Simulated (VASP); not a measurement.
# Ti8Bi4O21 (a cell with a defect) (V_O hop (2.8 A)) in VASP: single point with PBEsol

Aim: the single point of Ti8Bi4O21 (a cell with a defect) (V_O hop (2.8 A)) with PBEsol.

All numbers are computed with VASP 6.6.1; they aren't measurements. Logs are shortened: lines on timing, memory, paths and dates and some standing lists are left out, and cuts for length are marked.

## (1) The cell of the first run

The cell holds a defect, 33 atoms: a = 7.531 Å, b = 7.575 Å, c = 7.684 Å, α = 83.25°, β = 75.82°, γ = 75.61°.

## (2) Single point, PBEsol, collinear spin

The input, INCAR:

```
SYSTEM = Ti8Bi4O21
  PREC = Accurate
  ENCUT = 520
  EDIFF = 1E-7
  ISMEAR = 0
  SIGMA = 0.01
  LREAL = Auto
  LASPH = .True.
  NELM = 150
  ALGO = Normal
  ISIF = 2
  LWAVE = .False.
  LCHARG = .False.
  ISPIN = 2
  MAGMOM = 0 0.01 0 0.01 0 0.01 0 0.01 0 0.1 0 0.01 0.04 0.02 0 0.01 0 0.01 0 0.01 0 0.01 0.02 0.02 0.01 0 0.02 0 0.01 0.01 0 0 0
  LORBIT = 11
  NUPDOWN = 1.0
  LMAXMIX = 4
  GGA = PS
  NELECT = 281.0
  NBANDS = 167
```

The input, KPOINTS:

```
Automatic mesh
0
Gamma
  1 1 1
  0 0 0
```

The input, POSCAR:

```
Ti8Bi4O21
1.0
    0.0000000000     -7.5311392700      0.0000000000
   -7.3371403500     -1.8827848200      0.0057283700
   -0.4549367900     -1.8827848200     -7.4358351200
Ti Bi O
8 4 21
Direct
    0.1907130425      0.7062317516      0.5296047177
    0.3022213031      0.3093252026      0.4602972588
    0.1665171004      0.1050674095      0.2208181239
    0.3263092350      0.9147272648      0.7716143092
    0.6864457946      0.6976611238      0.5379395648
    0.8044312096      0.3041697234      0.4614663617
    0.6644824284      0.1012210005      0.2297594481
    0.8313971947      0.8903055276      0.7778978228
    0.5245824910      0.2811930333      0.8650365163
    0.1282577276      0.6482638332      0.1058949522
    0.9845788385      0.3511793582      0.8663930944
    0.6048410755      0.6609098306      0.1267531498
    0.1650412437      0.3572516060      0.0460035609
    0.1774489881      0.8857944767      0.3418804838
    0.3068838947      0.1321454858      0.6636886233
    0.2899823841      0.5410175965      0.3308928953
    0.1860938914      0.4734580917      0.6557159596
    0.0952742059      0.8434537539      0.7655883951
    0.3918623200      0.1671767866      0.2419256665
    0.4131649321      0.7426594036      0.5725706278
    0.0690277130      0.2573790084      0.4398952846
    0.2284009908     -0.0116766751      0.0036719732
    0.6460979124      0.3728492917      0.0538358126
    0.8757778631      0.6370838634      0.9420146753
    0.6719602631      0.8800784295      0.3394832189
    0.7902056132      0.1186368516      0.6668001008
    0.7672300443      0.5371378525      0.3354627967
    0.7033930390      0.4624671011      0.6646818951
    0.5886550984      0.8244606558      0.7763481152
    0.8940141853      0.1642309956      0.2366695950
    0.9096602060      0.7483501646      0.5690189698
    0.5712891149      0.2546056644      0.4394386222
    0.6931129916      0.0117865688     -0.0017367904
```

Potentials or basis: VASP PAW PBE potentials, release 64 (Ti_sv, Bi_d, O).

Run with:

```console
cat potpaw_PBE.64/Ti_sv/POTCAR potpaw_PBE.64/Bi_d/POTCAR potpaw_PBE.64/O/POTCAR > POTCAR
mpirun -np 1 vasp_gam > vasp.out
```

OUTCAR:

```text
SYSTEM = Ti8Bi4O21
   PREC = Accurate
   ENCUT = 520
   EDIFF = 1E-7
   ISMEAR = 0
   LREAL = Auto
   LASPH = .True.
   NELM = 150
   ISIF = 2
   ISPIN = 2
   LORBIT = 11
   NUPDOWN = 1.0
   GGA = PS
   NELECT = 281.0

 ion  position               nearest neighbor table
   1  0.191  0.706  0.530-  14 1.87  20 1.87  17 1.91  16 1.97  31 2.01  18 2.08
   2  0.302  0.309  0.460-  16 1.91  32 1.93  15 1.94  21 1.94  17 1.95  19 1.98
   3  0.167  0.105  0.221-  14 1.80  22 1.88  19 1.92  30 1.96  21 2.03  13 2.20
   4  0.326  0.915  0.772-  15 1.74  22 1.85  29 1.93  18 1.96  20 2.01  10 3.36
   5  0.686  0.698  0.538-  31 1.89  28 1.92  25 1.94  20 1.96  27 1.97  29 2.05  12 3.42
   6  0.804  0.304  0.461-  27 1.90  21 1.90  32 1.93  28 1.96  26 1.99  30 2.02   9 3.31
   7  0.664  0.101  0.230-  25 1.78  30 1.92  33 1.92  19 1.97  32 1.98  23 2.32   9 3.26
   8  0.831  0.890  0.778-  26 1.83  18 1.91  31 1.93  33 1.96  29 2.01  24 2.17   9 3.30  12 3.35

   9  0.525  0.281  0.865-  23 2.15  28 2.34  26 2.36  33 2.38  13 2.68  19 2.92   7 3.26   8 3.30
                             6 3.31  11 3.64  10 3.80
  10  0.128  0.648  0.106-  13 2.24  16 2.31  24 2.55  22 2.83  14 2.84  18 2.88   4 3.36  11 3.58
                            12 3.66   9 3.80  12 3.88
  11  0.985  0.351  0.866-  13 2.17  24 2.21  17 2.22  23 2.58  15 2.80  28 2.83  12 3.56  10 3.58
                             9 3.64
  12  0.605  0.661  0.127-  24 2.16  27 2.23  23 2.24  25 2.67  16 2.80  29 2.85  33 2.90   8 3.35
                             5 3.42  11 3.56  10 3.66  10 3.88
  13  0.165  0.357  0.046-  11 2.17   3 2.20  10 2.24   9 2.68
  14  0.177  0.886  0.342-   3 1.80   1 1.87  10 2.84
  15  0.307  0.132  0.664-   4 1.74   2 1.94  11 2.80
  16  0.290  0.541  0.331-   2 1.91   1 1.97  10 2.31  12 2.80
  17  0.186  0.473  0.656-   1 1.91   2 1.95  11 2.22
  18  0.095  0.843  0.766-   8 1.91   4 1.96   1 2.08  10 2.88
  19  0.392  0.167  0.242-   3 1.92   7 1.97   2 1.98   9 2.92
  20  0.413  0.743  0.573-   1 1.87   5 1.96   4 2.01
  21  0.069  0.257  0.440-   6 1.90   2 1.94   3 2.03
  22  0.228  0.988  0.004-   4 1.85   3 1.88  10 2.83
  23  0.646  0.373  0.054-   9 2.15  12 2.24   7 2.32  11 2.58
  24  0.876  0.637  0.942-  12 2.16   8 2.17  11 2.21  10 2.55
  25  0.672  0.880  0.339-   7 1.78   5 1.94  12 2.67
  26  0.790  0.119  0.667-   8 1.83   6 1.99   9 2.36
  27  0.767  0.537  0.335-   6 1.90   5 1.97  12 2.23
  28  0.703  0.462  0.665-   5 1.92   6 1.96   9 2.34  11 2.83
  29  0.589  0.824  0.776-   4 1.93   8 2.01   5 2.05  12 2.85
  30  0.894  0.164  0.237-   7 1.92   3 1.96   6 2.02
  31  0.910  0.748  0.569-   5 1.89   8 1.93   1 2.01
  32  0.571  0.255  0.439-   6 1.93   2 1.93   7 1.98
  33  0.693  0.012  0.998-   7 1.92   8 1.96   9 2.38  12 2.90

  Warning from LATTYP: Got some problem with cell dimensions!
  Tried to take original basis but could not verify dimensions!
  LATTYP: Found a triclinic cell.
 ALAT       =     7.6839761903
 B/A-ratio  =     1.3191286023
 C/A-ratio  =     1.4844198581
 COS(alpha) =     0.0144007564
 COS(beta)  =     0.5899252638
 COS(gamma) =     0.6702526855

  Lattice vectors:

 A1 = (   0.4549367900,   1.8827848200,   7.4358351200)
 A2 = (  -6.8822035600,  -0.0000000000,   7.4415634900)
 A3 = (   7.7920771400,  -3.7655696300,   7.4301067500)

Analysis of symmetry for initial positions (statically):
=====================================================================
 Subroutine PRICEL returns:
 Original cell was already a primitive cell.

 Routine SETGRP: Setting up the symmetry group for a
 triclinic supercell.

 Subroutine GETGRP returns: Found  1 space group operations
 (whereof  1 operations were pure point group operations)
 out of a pool of  2 trial point group operations.

The static configuration has the point symmetry C_1 .

Analysis of symmetry for dynamics (positions and initial velocities):
=====================================================================
 Subroutine PRICEL returns:
 Original cell was already a primitive cell.

 Routine SETGRP: Setting up the symmetry group for a
 triclinic supercell.

 Subroutine GETGRP returns: Found  1 space group operations
 (whereof  1 operations were pure point group operations)
 out of a pool of  2 trial point group operations.

The dynamic configuration has the point symmetry C_1 .

Analysis of structural, dynamic, and magnetic symmetry:
=====================================================================
 Subroutine PRICEL returns:
 Original cell was already a primitive cell.

 Routine SETGRP: Setting up the symmetry group for a
 triclinic supercell.

 Subroutine GETGRP returns: Found  1 space group operations
 (whereof  1 operations were pure point group operations)
 out of a pool of  2 trial point group operations.

The overall configuration has the point symmetry C_1 .
[... 120 lines left out ...]
   number of dos      NEDOS =    301   number of ions     NIONS =     33
   total plane-waves  NPLWV = 188160
   dimension x,y,z NGX =    56 NGY =   56 NGZ =   60
   dimension x,y,z NGXF=   112 NGYF=  112 NGZF=  120
   ions per type =               8   4  21
   NGX,Y,Z   is equivalent  to a cutoff of  12.36, 12.29, 12.98 a.u.
   NGXF,Y,Z  is equivalent  to a cutoff of  24.72, 24.58, 25.96 a.u.
 SYSTEM =  Ti8Bi4O21
   PREC   = accura    normal or accurate (medium, high low for compatibility)
   ISTART =      0    job   : 0-new  1-cont  2-samecut
   ICHARG =      2    charge: 1-file 2-atom 10-const
   ISPIN  =      2    spin polarized calculation?
   LNONCOLLINEAR =      F non collinear calculations
   LSORBIT =      F    spin-orbit coupling
   LASPH  =      T    aspherical Exc in radial PAW
   ENCUT  =  520.0 eV  38.22 Ry    6.18 a.u.  14.00 14.08 14.29*2*pi/ulx,y,z
   NELM   =    150;   NELMIN=  2; NELMDL= -5     # of ELM steps
   EDIFF  = 0.1E-06   stopping-criterion for ELM
   LREAL  =      T    real-space projection
   EDIFFG = 0.1E-05   stopping-criterion for IOM
   NSW    =      0    number of steps for IOM
   IBRION =     -1    ionic relax: 0-MD 1-quasi-New 2-CG
   NFREE  =      0    steps in history (QN), initial steepest desc. (CG)
   ISIF   =      2    stress and relaxation
   ISYM   =      2    0-nonsym 1-usesym 2-fastsym
   POTIM  = 0.5000    time-step for ionic-motion
   TEBEG  =    0.0;   TEEND  =   0.0 temperature during run
   PSTRESS=    0.0 pullay stress
   NELECT =     281.0000    total number of electrons
   NUPDOWN=       1.0000    fix difference up-down
   EMIN   =  10.00;   EMAX   =-10.00  energy-range for DOS
   EFERMI =   0.00;   METHOD = LEGACY
   ISMEAR =     0;   SIGMA  =   0.01  broadening in eV -4-tet -1-fermi 0-gaus
   EFERMI_NEDOS =   21; number of points for ismear=-14 and -15
   IALGO  =     38    algorithm
   IMIX   =      4    mixing-type and parameters
     AMIX     =   0.40;   BMIX     =  1.00
     AMIX_MAG =   1.60;   BMIX_MAG =  1.00
  volume/ion in A,a.u.               =      12.45        84.03
  Fermi-wavevector in a.u.,A,eV,Ry     =   1.442329  2.725606 28.304367  2.080312
  Thomas-Fermi vector in A             =   2.560861
   LORBIT       =     11    0 simple, 1 ext, 2 COOP (PROOUT), +10 PAW based schemes
   GGA     = PS    functional components
   LHFCALC =     F    Hartree Fock is set to
   AEXX    =    0.0000 exact exchange contribution
   IVDW    =     0    specifies the selected vdW correction
   LEPSILON=     F    determine dielectric tensor
   LRPA    =     F    only Hartree local field effects (RPA)
 spin polarized calculation
 Gauss-broadening in eV      SIGMA  =   0.01
  energy-cutoff  :      520.00
  volume of cell :      410.90
 maximum number of plane-waves:      5520
 NGX is ok and might be reduce to    54
   NGX = 27   NGY = 29   NGZ = 29

 number of electron     281.0000020 magnetization       1.0000013

 Free energy of the ion-electron system (eV)
  ---------------------------------------------------
  ext. energy  EPLUGINS =         0.00000000
  ---------------------------------------------------
  free energy    TOTEN  =      -285.12900829 eV

  energy without entropy =     -285.12900829  energy(sigma->0) =     -285.12900829

 E-fermi :   4.7393     XC(G=0): -11.1787

 val. band max:        6.2839045247   @ k =   0.0000   0.0000   0.0000
 cond. band min:       6.9705638672   @ k =   0.0000   0.0000   0.0000
 fundamental gap:      0.6866593424
 Fermi energy:         6.4699015819

 spin component 1

 k-point     1 :       0.0000    0.0000    0.0000
  band No.  band energies     occupation
      1     -51.5026      1.00000
      2     -51.4823      1.00000
      3     -51.4568      1.00000
      4     -51.4341      1.00000
      5     -51.3889      1.00000
      6     -51.2379      1.00000
[... 144 lines left out ...]
    151       8.1473      0.00000
    152       8.2249      0.00000
 Fermi energy:         4.7393037924

 spin component 2

 k-point     1 :       0.0000    0.0000    0.0000
  band No.  band energies     occupation
      1     -51.4970      1.00000
      2     -51.4754      1.00000
      3     -51.4478      1.00000
      4     -51.4256      1.00000
      5     -51.3871      1.00000
      6     -51.2354      1.00000
[... 144 lines left out ...]
    151       8.1606      0.00000
    152       8.2402      0.00000
 [bands above 152 left out]

------------------------ aborting loop because EDIFF is reached ----------------------------------------

  FORCE on cell =-STRESS in cart. coord.  units (eV):
  Direction    XX          YY          ZZ          XY          YZ          ZX
  --------------------------------------------------------------------------------------
  -------------------------------------------------------------------------------------
  Total       -7.8006429    -16.0998427     -5.2894595     -1.5819054     -0.7351403     -0.7136994
  in kB      -30.4160616    -62.7760830    -20.6245213     -6.1681238     -2.8664397     -2.7828380
  external PRESSURE =     -37.9388886 kB  Pullay stress =       0.0000000 kB

 VOLUME and BASIS-vectors are now :
 -----------------------------------------------------------------------------
  energy-cutoff  :      520.00
  volume of cell :      410.90
      direct lattice vectors                 reciprocal lattice vectors
     0.000000000 -7.531139270  0.000000000     0.034097841 -0.132782035  0.031534809
    -7.337140350 -1.882784820  0.005728370    -0.136286372  0.000000000  0.008338227
    -0.454936790 -1.882784820 -7.435835120    -0.000104991  0.000000000 -0.134477462

 POSITION                                       TOTAL-FORCE (eV/Angst)
 -----------------------------------------------------------------------------------
     -5.42266     -3.76310     -3.93401        -0.005705      0.022720     -0.011997
     -2.47897     -3.72510     -3.42092         0.007681     -0.007938     -0.001092
     -0.87135     -1.86764     -1.64137        -0.057857      0.005569      0.046370
     -7.06252     -5.63250     -5.73236         0.108433      0.002498     -0.042081
     -5.36357     -7.49609     -3.99603        -0.015481      0.006802     -0.012047
     -2.44167     -7.49981     -3.42965         0.027152      0.001708     -0.013210
[... 25 lines left out ...]
     -2.06799     -5.60919     -3.26613        -0.000707     -0.000980     -0.025396
     -0.54063     -7.12164     -7.42285         0.000506      0.016564      0.001873
 -----------------------------------------------------------------------------------
    total drift:                               -0.021341     -0.004101     -0.001857

  FREE ENERGIE OF THE ION-ELECTRON SYSTEM (eV)
  ---------------------------------------------------
  free  energy   TOTEN  =      -285.1290082948 eV

  energy  without entropy=     -285.1290082948  energy(sigma->0) =     -285.12900829

 total charge

# of ion       s       p       d       tot
------------------------------------------
    1        2.231   6.306   1.806  10.344
    2        2.232   6.311   1.788  10.331
    3        2.232   6.305   1.816  10.353
    4        2.247   6.306   1.929  10.482
    5        2.229   6.299   1.783  10.310
    6        2.230   6.307   1.784  10.321
[... 25 lines left out ...]
   32        1.568   3.479   0.000   5.047
   33        1.572   3.432   0.000   5.005
--------------------------------------------------
tot         57.343 126.437  54.578 238.358

 magnetization (x)

# of ion       s       p       d       tot
------------------------------------------
    1        0.000   0.000   0.001   0.001
    2        0.000  -0.000   0.009   0.009
    3        0.000   0.001   0.002   0.003
    4        0.000   0.003   0.008   0.011
    5       -0.000  -0.000   0.003   0.003
    6        0.000   0.000   0.009   0.010
[... 25 lines left out ...]
   32        0.000   0.001   0.000   0.001
   33        0.001  -0.001   0.000  -0.001
--------------------------------------------------
tot          0.019   0.487   0.054   0.560
```

It took 3 min on 1 thread of AMD EPYC 9R45 (Zen 5), shared host; peak memory 0.55 GiB.

Results:

```yaml
Free_energy: -285.1290 eV
Largest_force: 0.116 eV/Å
Net_moment: 1.00 μB per cell
Site_moments: Ti +0.00, +0.01; Bi +0.01, +0.31; O +0.03, +0.01, +0.00, -0.00, +0.02 μB
Valence_electrons_inside_the_program's_atomic_spheres: Ti 10.34, 10.33, 10.35, 10.48, 10.31, 10.32, 10.37; Bi 12.49, 12.53, 12.54, 12.52; O 4.95, 5.03, 5.04, 5.02, 5.05, 5.01, 4.99, 5.00
```

Forces in eV/Å, atoms in the order of the input:
```
Ti  -0.006  0.023 -0.012
Ti   0.008 -0.008 -0.001
Ti  -0.058  0.006  0.046
Ti   0.108  0.002 -0.042
Ti  -0.015  0.007 -0.012
Ti   0.027  0.002 -0.013
Ti  -0.076 -0.010  0.059
Ti   0.043  0.008 -0.047
Bi   0.003  0.041  0.002
Bi  -0.047  0.011  0.010
Bi   0.043  0.034  0.006
Bi  -0.042  0.055 -0.008
O    0.017 -0.020 -0.004
O    0.042  0.005 -0.008
O   -0.100 -0.010  0.043
O   -0.015 -0.013  0.047
O    0.007  0.002 -0.029
O    0.002 -0.014 -0.016
O    0.009 -0.019  0.019
O    0.008 -0.019  0.014
O   -0.001 -0.015 -0.020
O    0.007  0.006 -0.023
O   -0.003 -0.014 -0.025
O   -0.014 -0.019  0.007
O    0.077  0.010 -0.024
O   -0.056 -0.008  0.030
O   -0.020 -0.009  0.043
O    0.014  0.006 -0.054
O    0.018 -0.013 -0.023
O    0.003 -0.015  0.025
O    0.014 -0.027  0.035
O   -0.001 -0.001 -0.025
O    0.001  0.017  0.002
```

Caveat: the k points lie up to 0.88 Å⁻¹ apart; the cell carries a net charge on a neutralising background, which shifts energy and pressure; the cell is charged against a uniform background, so pressure and absolute levels hang on convention; the PAW data sets were made with another functional, which shifts forces and pressure a little; spin-orbit coupling is left out, which moves the levels of the heavy elements; the total moment is fixed, so each spin has its own Fermi level.
